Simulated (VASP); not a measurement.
# ScF3 in VASP: a series of runs

The runs below take ScF3 through single point, with r2SCAN.

Program: VASP 6.6.1. These are calculated values, not measurements. Logs are shortened: lines on timing, memory, paths and dates and some standing lists are left out, and cuts for length are marked.

### Step 1. The cell of the first run

The structure is cubic, space group Pm-3m (No. 221). The conventional cell has a = 4.333 Å, b = 4.333 Å, c = 4.333 Å, α = 90.00°, β = 90.00°, γ = 90.00°. Within 2.9 Å of Sc (site symmetry m-3m) lie 6 F at 2.17 Å. F (site symmetry 4/mmm) has 2 Sc at 2.17 Å within 2.9 Å.

### Step 2. Single point, r2SCAN (strain +0.080 along x and y, +0.080 along z)

POSCAR reads:

```
ScF3
1.0
    4.3334460000      0.0000000000      0.0000000000
    0.0000000000      4.3334460000      0.0000000000
    0.0000000000      0.0000000000      4.3334460000
Sc F
1 3
Direct
    0.0000000000      0.0000000000      0.0000000000
    0.5000000000      0.0000000000      0.0000000000
    0.0000000000      0.5000000000      0.0000000000
    0.0000000000      0.0000000000      0.5000000000
```

INCAR.step1 reads:

```
  PREC = Accurate
  ENCUT = 520
  ISMEAR = 0
  SIGMA = 0.05
  LREAL = False
  LASPH = True
  NELM = 60
  NBANDS = 24
  GGA = PE
  ALGO = Normal
  EDIFF = 1E-4
  LWAVE = True
  LCHARG = False
```

INCAR.step2 reads:

```
  PREC = Accurate
  ENCUT = 520
  EDIFF = 1E-6
  ISMEAR = 0
  SIGMA = 0.05
  LREAL = False
  LASPH = True
  NELM = 60
  ALGO = Normal
  ISIF = 2
  LWAVE = False
  LCHARG = False
  METAGGA = R2SCAN
  LMIXTAU = True
  NBANDS = 24
  ISTART = 1
```

KPOINTS reads:

```
Automatic mesh
0
Gamma
  6 6 6
```

Potentials or basis: VASP PAW PBE potentials, release 64 (Sc_sv, F).

Run with:

```
$ cat potpaw_PBE.64/Sc_sv/POTCAR potpaw_PBE.64/F/POTCAR > POTCAR
$ cp INCAR.step1 INCAR
$ mpirun -np 1 vasp_std > vasp.out
$ cp INCAR.step2 INCAR
$ mpirun -np 1 vasp_std > vasp.out
```

OUTCAR:

```text
PREC = Accurate
   ENCUT = 520
   EDIFF = 1E-6
   ISMEAR = 0
   LREAL = False
   LASPH = True
   NELM = 60
   ISIF = 2
   METAGGA = R2SCAN
   ISTART = 1

 ion  position               nearest neighbor table
   1  0.000  0.000  0.000-   2 2.17   3 2.17   4 2.17   4 2.17   3 2.17   2 2.17
   2  0.500  0.000  0.000-   1 2.17   1 2.17
   3  0.000  0.500  0.000-   1 2.17   1 2.17
   4  0.000  0.000  0.500-   1 2.17   1 2.17

  LATTYP: Found a simple cubic cell.
 ALAT       =     4.3334460000

  Lattice vectors:

 A1 = (   4.3334460000,   0.0000000000,   0.0000000000)
 A2 = (   0.0000000000,   4.3334460000,   0.0000000000)
 A3 = (   0.0000000000,   0.0000000000,   4.3334460000)

Analysis of symmetry for initial positions (statically):
=====================================================================
 Subroutine PRICEL returns:
 Original cell was already a primitive cell.

 Routine SETGRP: Setting up the symmetry group for a
 simple cubic supercell.

 Subroutine GETGRP returns: Found 48 space group operations
 (whereof 48 operations were pure point group operations)
 out of a pool of 48 trial point group operations.

The static configuration has the point symmetry O_h .

Analysis of symmetry for dynamics (positions and initial velocities):
=====================================================================
 Subroutine PRICEL returns:
 Original cell was already a primitive cell.

 Routine SETGRP: Setting up the symmetry group for a
 simple cubic supercell.

 Subroutine GETGRP returns: Found 48 space group operations
 (whereof 48 operations were pure point group operations)
 out of a pool of 48 trial point group operations.

The dynamic configuration has the point symmetry O_h .

 Subroutine INISYM returns: Found 48 space group operations
 (whereof 48 operations are pure point group operations),
 and found     1 'primitive' translations

----------------------------------------------------------------------------------------

                                     Primitive cell

  volume of cell :      81.3767

  direct lattice vectors                    reciprocal lattice vectors
     4.333446000  0.000000000  0.000000000     0.230763231  0.000000000  0.000000000
     0.000000000  4.333446000  0.000000000     0.000000000  0.230763231  0.000000000
     0.000000000  0.000000000  4.333446000     0.000000000  0.000000000  0.230763231

  length of vectors
     4.333446000  4.333446000  4.333446000     0.230763231  0.230763231  0.230763231

  position of ions in fractional coordinates (direct lattice)
     0.000000000  0.000000000  0.000000000
     0.500000000  0.000000000  0.000000000
     0.000000000  0.500000000  0.000000000
     0.000000000  0.000000000  0.500000000

  ion indices of the primitive-cell ions
   primitive index   ion index
                 1           1
                 2           2
                 3           3
                 4           4

----------------------------------------------------------------------------------------

 KPOINTS: Automatic mesh

Automatic generation of k-mesh.
 Grid dimensions read from file:
 generate k-points for:    6    6    6

 Generating k-lattice:

  Cartesian coordinates                     Fractional coordinates (reciprocal lattice)
     0.038460538  0.000000000  0.000000000     0.166666667  0.000000000  0.000000000
     0.000000000  0.038460538  0.000000000     0.000000000  0.166666667  0.000000000
     0.000000000  0.000000000  0.038460538     0.000000000  0.000000000  0.166666667

  Length of vectors
     0.038460538  0.038460538  0.038460538

  Shift w.r.t. Gamma in fractional coordinates (k-lattice)
     0.000000000  0.000000000  0.000000000

 Subroutine IBZKPT returns following result:
 ===========================================

 Found     20 irreducible k-points:

 Following reciprocal coordinates:
            Coordinates               Weight
  0.000000  0.000000  0.000000      1.000000
  0.166667  0.000000  0.000000      6.000000
  0.333333  0.000000  0.000000      6.000000
  0.500000  0.000000  0.000000      3.000000
  0.166667  0.166667  0.000000     12.000000
  0.333333  0.166667  0.000000     24.000000
[... 12 lines left out ...]
  0.500000  0.500000  0.333333      6.000000
  0.500000  0.500000  0.500000      1.000000
   k-points           NKPTS =     20   k-points in BZ     NKDIM =     20   number of bands    NBANDS=     24
   number of dos      NEDOS =    301   number of ions     NIONS =      4
   total plane-waves  NPLWV =  32768
   dimension x,y,z NGX =    32 NGY =   32 NGZ =   32
   dimension x,y,z NGXF=    64 NGYF=   64 NGZF=   64
   ions per type =               1   3
   NGX,Y,Z   is equivalent  to a cutoff of  12.28, 12.28, 12.28 a.u.
   NGXF,Y,Z  is equivalent  to a cutoff of  24.55, 24.55, 24.55 a.u.
 SYSTEM =  unknown system
   PREC   = accura    normal or accurate (medium, high low for compatibility)
   ISTART =      1    job   : 0-new  1-cont  2-samecut
   ICHARG =      0    charge: 1-file 2-atom 10-const
   ISPIN  =      1    spin polarized calculation?
   LNONCOLLINEAR =      F non collinear calculations
   LSORBIT =      F    spin-orbit coupling
   LASPH  =      T    aspherical Exc in radial PAW
   ENCUT  =  520.0 eV  38.22 Ry    6.18 a.u.   8.06  8.06  8.06*2*pi/ulx,y,z
   NELM   =     60;   NELMIN=  2; NELMDL=  0     # of ELM steps
   EDIFF  = 0.1E-05   stopping-criterion for ELM
   LREAL  =      F    real-space projection
   EDIFFG = 0.1E-04   stopping-criterion for IOM
   NSW    =      0    number of steps for IOM
   IBRION =     -1    ionic relax: 0-MD 1-quasi-New 2-CG
   NFREE  =      0    steps in history (QN), initial steepest desc. (CG)
   ISIF   =      2    stress and relaxation
   ISYM   =      2    0-nonsym 1-usesym 2-fastsym
   POTIM  = 0.5000    time-step for ionic-motion
   TEBEG  =    0.0;   TEEND  =   0.0 temperature during run
   PSTRESS=    0.0 pullay stress
   NELECT =      32.0000    total number of electrons
   NUPDOWN=      -1.0000    fix difference up-down
   EMIN   =  10.00;   EMAX   =-10.00  energy-range for DOS
   EFERMI =   0.00;   METHOD = LEGACY
   ISMEAR =     0;   SIGMA  =   0.05  broadening in eV -4-tet -1-fermi 0-gaus
   EFERMI_NEDOS =   21; number of points for ismear=-14 and -15
   IALGO  =     38    algorithm
   IMIX   =      4    mixing-type and parameters
     AMIX     =   0.40;   BMIX     =  1.00
     AMIX_MAG =   1.60;   BMIX_MAG =  1.00
  volume/ion in A,a.u.               =      20.34       137.29
  Fermi-wavevector in a.u.,A,eV,Ry     =   1.199384  2.266506 19.572266  1.438521
  Thomas-Fermi vector in A             =   2.335248
   LORBIT       =      0    0 simple, 1 ext, 2 COOP (PROOUT), +10 PAW based schemes
   METAGGA = R2SCAN    functional components
   LHFCALC =     F    Hartree Fock is set to
   AEXX    =    0.0000 exact exchange contribution
   IVDW    =     0    specifies the selected vdW correction
   LEPSILON=     F    determine dielectric tensor
   LRPA    =     F    only Hartree local field effects (RPA)
 non-spin polarized calculation
 Gauss-broadening in eV      SIGMA  =   0.05
  energy-cutoff  :      520.00
  volume of cell :       81.38
 maximum number of plane-waves:      2272
   NGX = 17   NGY = 17   NGZ = 17

 number of electron      31.9999958 magnetization

 Free energy of the ion-electron system (eV)
  ---------------------------------------------------
  ext. energy  EPLUGINS =         0.00000000
  ---------------------------------------------------
  free energy    TOTEN  =       -36.90810013 eV

  energy without entropy =      -36.90810013  energy(sigma->0) =      -36.90810013

 E-fermi :  -4.6803     XC(G=0):  -7.6061

 val. band max:       -4.9242089020   @ k =   0.5000   0.5000   0.5000
 cond. band min:       0.8211838674   @ k =   0.0000   0.0000   0.0000
 fundamental gap:      5.7453927694
 Fermi energy:        -4.6802981944

 k-point     1 :       0.0000    0.0000    0.0000
  band No.  band energies     occupation
      1     -54.1833      2.00000
      2     -31.7214      2.00000
      3     -31.7214      2.00000
      4     -31.7214      2.00000
      5     -25.7106      2.00000
      6     -25.5135      2.00000
[... 16 lines left out ...]
     23      10.4107      0.00000
     24      11.0839      0.00000

 k-point     2 :       0.1667    0.0000    0.0000
  band No.  band energies     occupation
      1     -54.1830      2.00000
      2     -31.7556      2.00000
      3     -31.7212      2.00000
      4     -31.7212      2.00000
      5     -25.6806      2.00000
      6     -25.5139      2.00000
[... 16 lines left out ...]
     23       9.0649      0.00000
     24      10.8849      0.00000

 k-point     3 :       0.3333    0.0000    0.0000
  band No.  band energies     occupation
      1     -54.1824      2.00000
      2     -31.8219      2.00000
      3     -31.7206      2.00000
      4     -31.7206      2.00000
      5     -25.6512      2.00000
      6     -25.5125      2.00000
[... 16 lines left out ...]
     23       7.3470      0.00000
     24      11.5520      0.00000

 k-point     4 :       0.5000    0.0000    0.0000
  band No.  band energies     occupation
      1     -54.1821      2.00000
      2     -31.8541      2.00000
      3     -31.7203      2.00000
      4     -31.7203      2.00000
      5     -25.6440      2.00000
      6     -25.5117      2.00000
[... 16 lines left out ...]
     23       6.0649      0.00000
     24      12.1228      0.00000

 k-point     5 :       0.1667    0.1667    0.0000
  band No.  band energies     occupation
      1     -54.1827      2.00000
      2     -31.7555      2.00000
      3     -31.7551      2.00000
      4     -31.7209      2.00000
      5     -25.6454      2.00000
      6     -25.4815      2.00000
[... 343 lines left out ...]
 k-point    18 :       0.5000    0.3333    0.3333
  band No.  band energies     occupation
      1     -54.1802      2.00000
      2     -31.8521      2.00000
      3     -31.8198      2.00000
      4     -31.8195      2.00000
      5     -25.3502      2.00000
      6     -25.3170      2.00000
[... 16 lines left out ...]
     23       7.7170      0.00000
     24       8.8503      0.00000

 k-point    19 :       0.5000    0.5000    0.3333
  band No.  band energies     occupation
      1     -54.1799      2.00000
      2     -31.8518      2.00000
      3     -31.8518      2.00000
      4     -31.8193      2.00000
      5     -25.3332      2.00000
      6     -25.2526      2.00000
[... 16 lines left out ...]
     23       8.4567      0.00000
     24       8.4567      0.00000

 k-point    20 :       0.5000    0.5000    0.5000
  band No.  band energies     occupation
      1     -54.1796      2.00000
      2     -31.8515      2.00000
      3     -31.8515      2.00000
      4     -31.8515      2.00000
      5     -25.2526      2.00000
      6     -25.2526      2.00000
[... 16 lines left out ...]
     23       9.3197      0.00000
     24       9.3197      0.00000

------------------------ aborting loop because EDIFF is reached ----------------------------------------

  FORCE on cell =-STRESS in cart. coord.  units (eV):
  Direction    XX          YY          ZZ          XY          YZ          ZX
  --------------------------------------------------------------------------------------
  -------------------------------------------------------------------------------------
  Total       -6.6004753     -6.6004753     -6.6004753     -0.0000000     -0.0000000      0.0000000
  in kB     -129.9527962   -129.9527962   -129.9527962     -0.0000000     -0.0000000      0.0000000
  external PRESSURE =    -129.9527962 kB  Pullay stress =       0.0000000 kB

 VOLUME and BASIS-vectors are now :
 -----------------------------------------------------------------------------
  energy-cutoff  :      520.00
  volume of cell :       81.38
      direct lattice vectors                 reciprocal lattice vectors
     4.333446000  0.000000000  0.000000000     0.230763231  0.000000000  0.000000000
     0.000000000  4.333446000  0.000000000     0.000000000  0.230763231  0.000000000
     0.000000000  0.000000000  4.333446000     0.000000000  0.000000000  0.230763231

 POSITION                                       TOTAL-FORCE (eV/Angst)
 -----------------------------------------------------------------------------------
      0.00000      0.00000      0.00000         0.000000      0.000000      0.000000
      2.16672      0.00000      0.00000         0.000000      0.000000      0.000000
      0.00000      2.16672      0.00000         0.000000      0.000000      0.000000
      0.00000      0.00000      2.16672         0.000000      0.000000      0.000000
 -----------------------------------------------------------------------------------
    total drift:                                0.000000      0.000000     -0.000000

  FREE ENERGIE OF THE ION-ELECTRON SYSTEM (eV)
  ---------------------------------------------------
  free  energy   TOTEN  =       -36.9081001345 eV

  energy  without entropy=      -36.9081001345  energy(sigma->0) =      -36.90810013
```

It took 95 s on 1 thread of Intel Xeon (Emerald Rapids), shared host; peak memory 0.2 GiB.

What came out:

```yaml
Free_energy: -36.9081 eV
Pressure: -13.0 GPa
Band_gap_on_the_k_mesh: 5.75 eV (least direct gap 6.14 eV)
```

Caveat: the cell differs from its parent crystal (strain +0.080 along x and y, +0.080 along z); the cell stands under tension; the PAW data sets were made with another functional, which shifts forces and pressure a little. A k mesh can miss the band edges.

### Step 3. Single point, r2SCAN (strain -0.040 along x and y, -0.080 along z)

POSCAR reads:

```
ScF3
1.0
    3.8519520000      0.0000000000      0.0000000000
    0.0000000000      3.8519520000      0.0000000000
    0.0000000000      0.0000000000      3.6914540000
Sc F
1 3
Direct
    0.0000000000      0.0000000000      0.0000000000
    0.5000000000      0.0000000000      0.0000000000
    0.0000000000      0.5000000000      0.0000000000
    0.0000000000      0.0000000000      0.5000000000
```

INCAR.step1 reads:

```
SYSTEM = ScF3
PREC = Accurate
ENCUT = 520
ISMEAR = 0
SIGMA = 0.05
LREAL = .False.
LASPH = .True.
NELM = 80
NBANDS = 24
GGA = PE
ALGO = Normal
EDIFF = 1E-4
LWAVE = .True.
LCHARG = .False.
```

INCAR.step2 reads:

```
SYSTEM = ScF3
PREC = Accurate
ENCUT = 520
EDIFF = 1E-6
ISMEAR = 0
SIGMA = 0.05
LREAL = .False.
LASPH = .True.
NELM = 80
ALGO = Normal
ISIF = 2
LWAVE = .False.
LCHARG = .False.
METAGGA = R2SCAN
LMIXTAU = .True.
NBANDS = 24
ISTART = 1
```

KPOINTS reads:

```
Automatic mesh
0
Gamma
  6 6 6
  0 0 0
```

Potentials or basis: VASP PAW PBE potentials, release 64 (Sc_sv, F).

Run with:

```
$ cat potpaw_PBE.64/Sc_sv/POTCAR potpaw_PBE.64/F/POTCAR > POTCAR
$ cp INCAR.step1 INCAR
$ mpirun -np 1 vasp_std > vasp.out
$ cp INCAR.step2 INCAR
$ mpirun -np 1 vasp_std > vasp.out
```

OUTCAR:

```text
SYSTEM = ScF3
   PREC = Accurate
   ENCUT = 520
   EDIFF = 1E-6
   ISMEAR = 0
   LREAL = .False.
   LASPH = .True.
   NELM = 80
   ISIF = 2
   METAGGA = R2SCAN
   ISTART = 1

 ion  position               nearest neighbor table
   1  0.000  0.000  0.000-   4 1.85   4 1.85   2 1.93   3 1.93   3 1.93   2 1.93
   2  0.500  0.000  0.000-   1 1.93   1 1.93
   3  0.000  0.500  0.000-   1 1.93   1 1.93
   4  0.000  0.000  0.500-   1 1.85   1 1.85

  LATTYP: Found a simple tetragonal cell.
 ALAT       =     3.8519520000
 C/A-ratio  =     0.9583333333

  Lattice vectors:

 A1 = (   3.8519520000,   0.0000000000,   0.0000000000)
 A2 = (   0.0000000000,   3.8519520000,   0.0000000000)
 A3 = (   0.0000000000,   0.0000000000,   3.6914540000)

Analysis of symmetry for initial positions (statically):
=====================================================================
 Subroutine PRICEL returns:
 Original cell was already a primitive cell.

 Routine SETGRP: Setting up the symmetry group for a
 simple tetragonal supercell.

 Subroutine GETGRP returns: Found 16 space group operations
[... 168 lines left out ...]
  energy without entropy =      -36.68836891  energy(sigma->0) =      -36.68836891

 E-fermi :  -2.8631     XC(G=0):  -9.4735

 val. band max:       -3.1456473818   @ k =   0.5000   0.5000   0.5000
 cond. band min:       4.6972716300   @ k =   0.0000   0.0000   0.0000
 fundamental gap:      7.8429190118
 Fermi energy:        -2.8631305205

 k-point     1 :       0.0000    0.0000    0.0000
  band No.  band energies     occupation
      1     -49.6281      2.00000
      2     -27.6689      2.00000
      3     -27.4540      2.00000
      4     -27.4540      2.00000
      5     -25.1054      2.00000
      6     -24.4776      2.00000
[... 637 lines left out ...]
     23      11.1198      0.00000
     24      12.9694      0.00000

 [... further k-points ...]

------------------------ aborting loop because EDIFF is reached ----------------------------------------

  FORCE on cell =-STRESS in cart. coord.  units (eV):
  Direction    XX          YY          ZZ          XY          YZ          ZX
  --------------------------------------------------------------------------------------
  -------------------------------------------------------------------------------------
  Total        7.3331552      7.3331552     14.2672463      0.0000000      0.0000000      0.0000000
  in kB      214.5073935    214.5073935    417.3414746      0.0000000      0.0000000      0.0000000
  external PRESSURE =     282.1187539 kB  Pullay stress =       0.0000000 kB

 VOLUME and BASIS-vectors are now :
 -----------------------------------------------------------------------------
  energy-cutoff  :      520.00
  volume of cell :       54.77
      direct lattice vectors                 reciprocal lattice vectors
     3.851952000  0.000000000  0.000000000     0.259608635  0.000000000  0.000000000
     0.000000000  3.851952000  0.000000000     0.000000000  0.259608635  0.000000000
     0.000000000  0.000000000  3.691454000     0.000000000  0.000000000  0.270895967

 POSITION                                       TOTAL-FORCE (eV/Angst)
 -----------------------------------------------------------------------------------
      0.00000      0.00000      0.00000         0.000000      0.000000      0.000000
      1.92598      0.00000      0.00000         0.000000      0.000000      0.000000
      0.00000      1.92598      0.00000         0.000000      0.000000      0.000000
      0.00000      0.00000      1.84573         0.000000      0.000000      0.000000
 -----------------------------------------------------------------------------------
    total drift:                                0.000000      0.000000      0.000000

  FREE ENERGIE OF THE ION-ELECTRON SYSTEM (eV)
  ---------------------------------------------------
  free  energy   TOTEN  =       -36.6883689099 eV

  energy  without entropy=      -36.6883689099  energy(sigma->0) =      -36.68836891
```

OUTCAR.step1:

```text
SYSTEM = ScF3
   PREC = Accurate
   ENCUT = 520
   ISMEAR = 0
   LREAL = .False.
   LASPH = .True.
   NELM = 80
[... 877 lines left out ...]
      1.92598      0.00000      0.00000         0.000000      0.000000      0.000000
      0.00000      1.92598      0.00000         0.000000      0.000000      0.000000
      0.00000      0.00000      1.84573         0.000000      0.000000      0.000000
 -----------------------------------------------------------------------------------
    total drift:                                0.000000      0.000000      0.000000

  FREE ENERGIE OF THE ION-ELECTRON SYSTEM (eV)
  ---------------------------------------------------
  free  energy   TOTEN  =       -26.4619824415 eV

  energy  without entropy=      -26.4619824415  energy(sigma->0) =      -26.46198244
```

Run time: 2.8 min. Hardware: 1 thread of Intel Xeon (Emerald Rapids), shared host; peak memory 0.19 GiB.

Results:

```
Free energy            : -36.6884 eV
Pressure               : 28.2 GPa
Band gap on the k mesh : 7.84 eV (least direct gap 8.37 eV)
```

Caveat: the cell differs from its parent crystal (strain -0.040 along x and y, -0.080 along z); the stress differs along the axes, from 21 to 42 GPa; the PAW data sets were made with another functional, which shifts forces and pressure a little.
